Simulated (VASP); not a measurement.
**InPt3 (Yixunite): single point with LDA**

Crystal: InPt3 (Yixunite).

```xyz
4
Lattice="3.9880 0.0000 0.0000 0.0000 3.9880 0.0000 0.0000 0.0000 3.9880" Properties=species:S:1:pos:R:3 pbc="T T T"
In    0.0000    0.0000    0.0000
Pt    1.9940    1.9940    0.0000
Pt    0.0000    1.9940    1.9940
Pt    1.9940    0.0000    1.9940
```

```yaml
Program: VASP 6.6.1
Task: single point
Functional: LDA
Potentials_or_basis: VASP PAW LDA potentials, release 64 (In_d, Pt)
Cutoff: 520 eV
k_mesh: 7 × 7 × 7
Occupations: fermi-dirac, width 0.1 eV
Spin: no spin polarisation
Dipole_correction: no
Further_INCAR_settings: ALGO = Normal; EDIFF = 1e-06; NBANDS = 30
```

| Quantity | Value |
| --- | --- |
| Pressure | -3.3 GPa |

Levels at points of the mesh, in eV from the Fermi level:
```csv
k point,band 17,band 18,band 19,band 20,band 21,band 22,band 23,band 24,band 25,band 26
"(0.00, 0.00, 0.00)",-0.82,0.02,0.30,0.30,0.30,0.50,0.50,0.50,5.65,7.10
```

Run time: 29 s on 1 thread of Intel Xeon 6975P-C, with other jobs on the host, peak memory 0.17 GiB.

Caveat: spin-orbit coupling is left out, which moves the levels of the heavy elements.
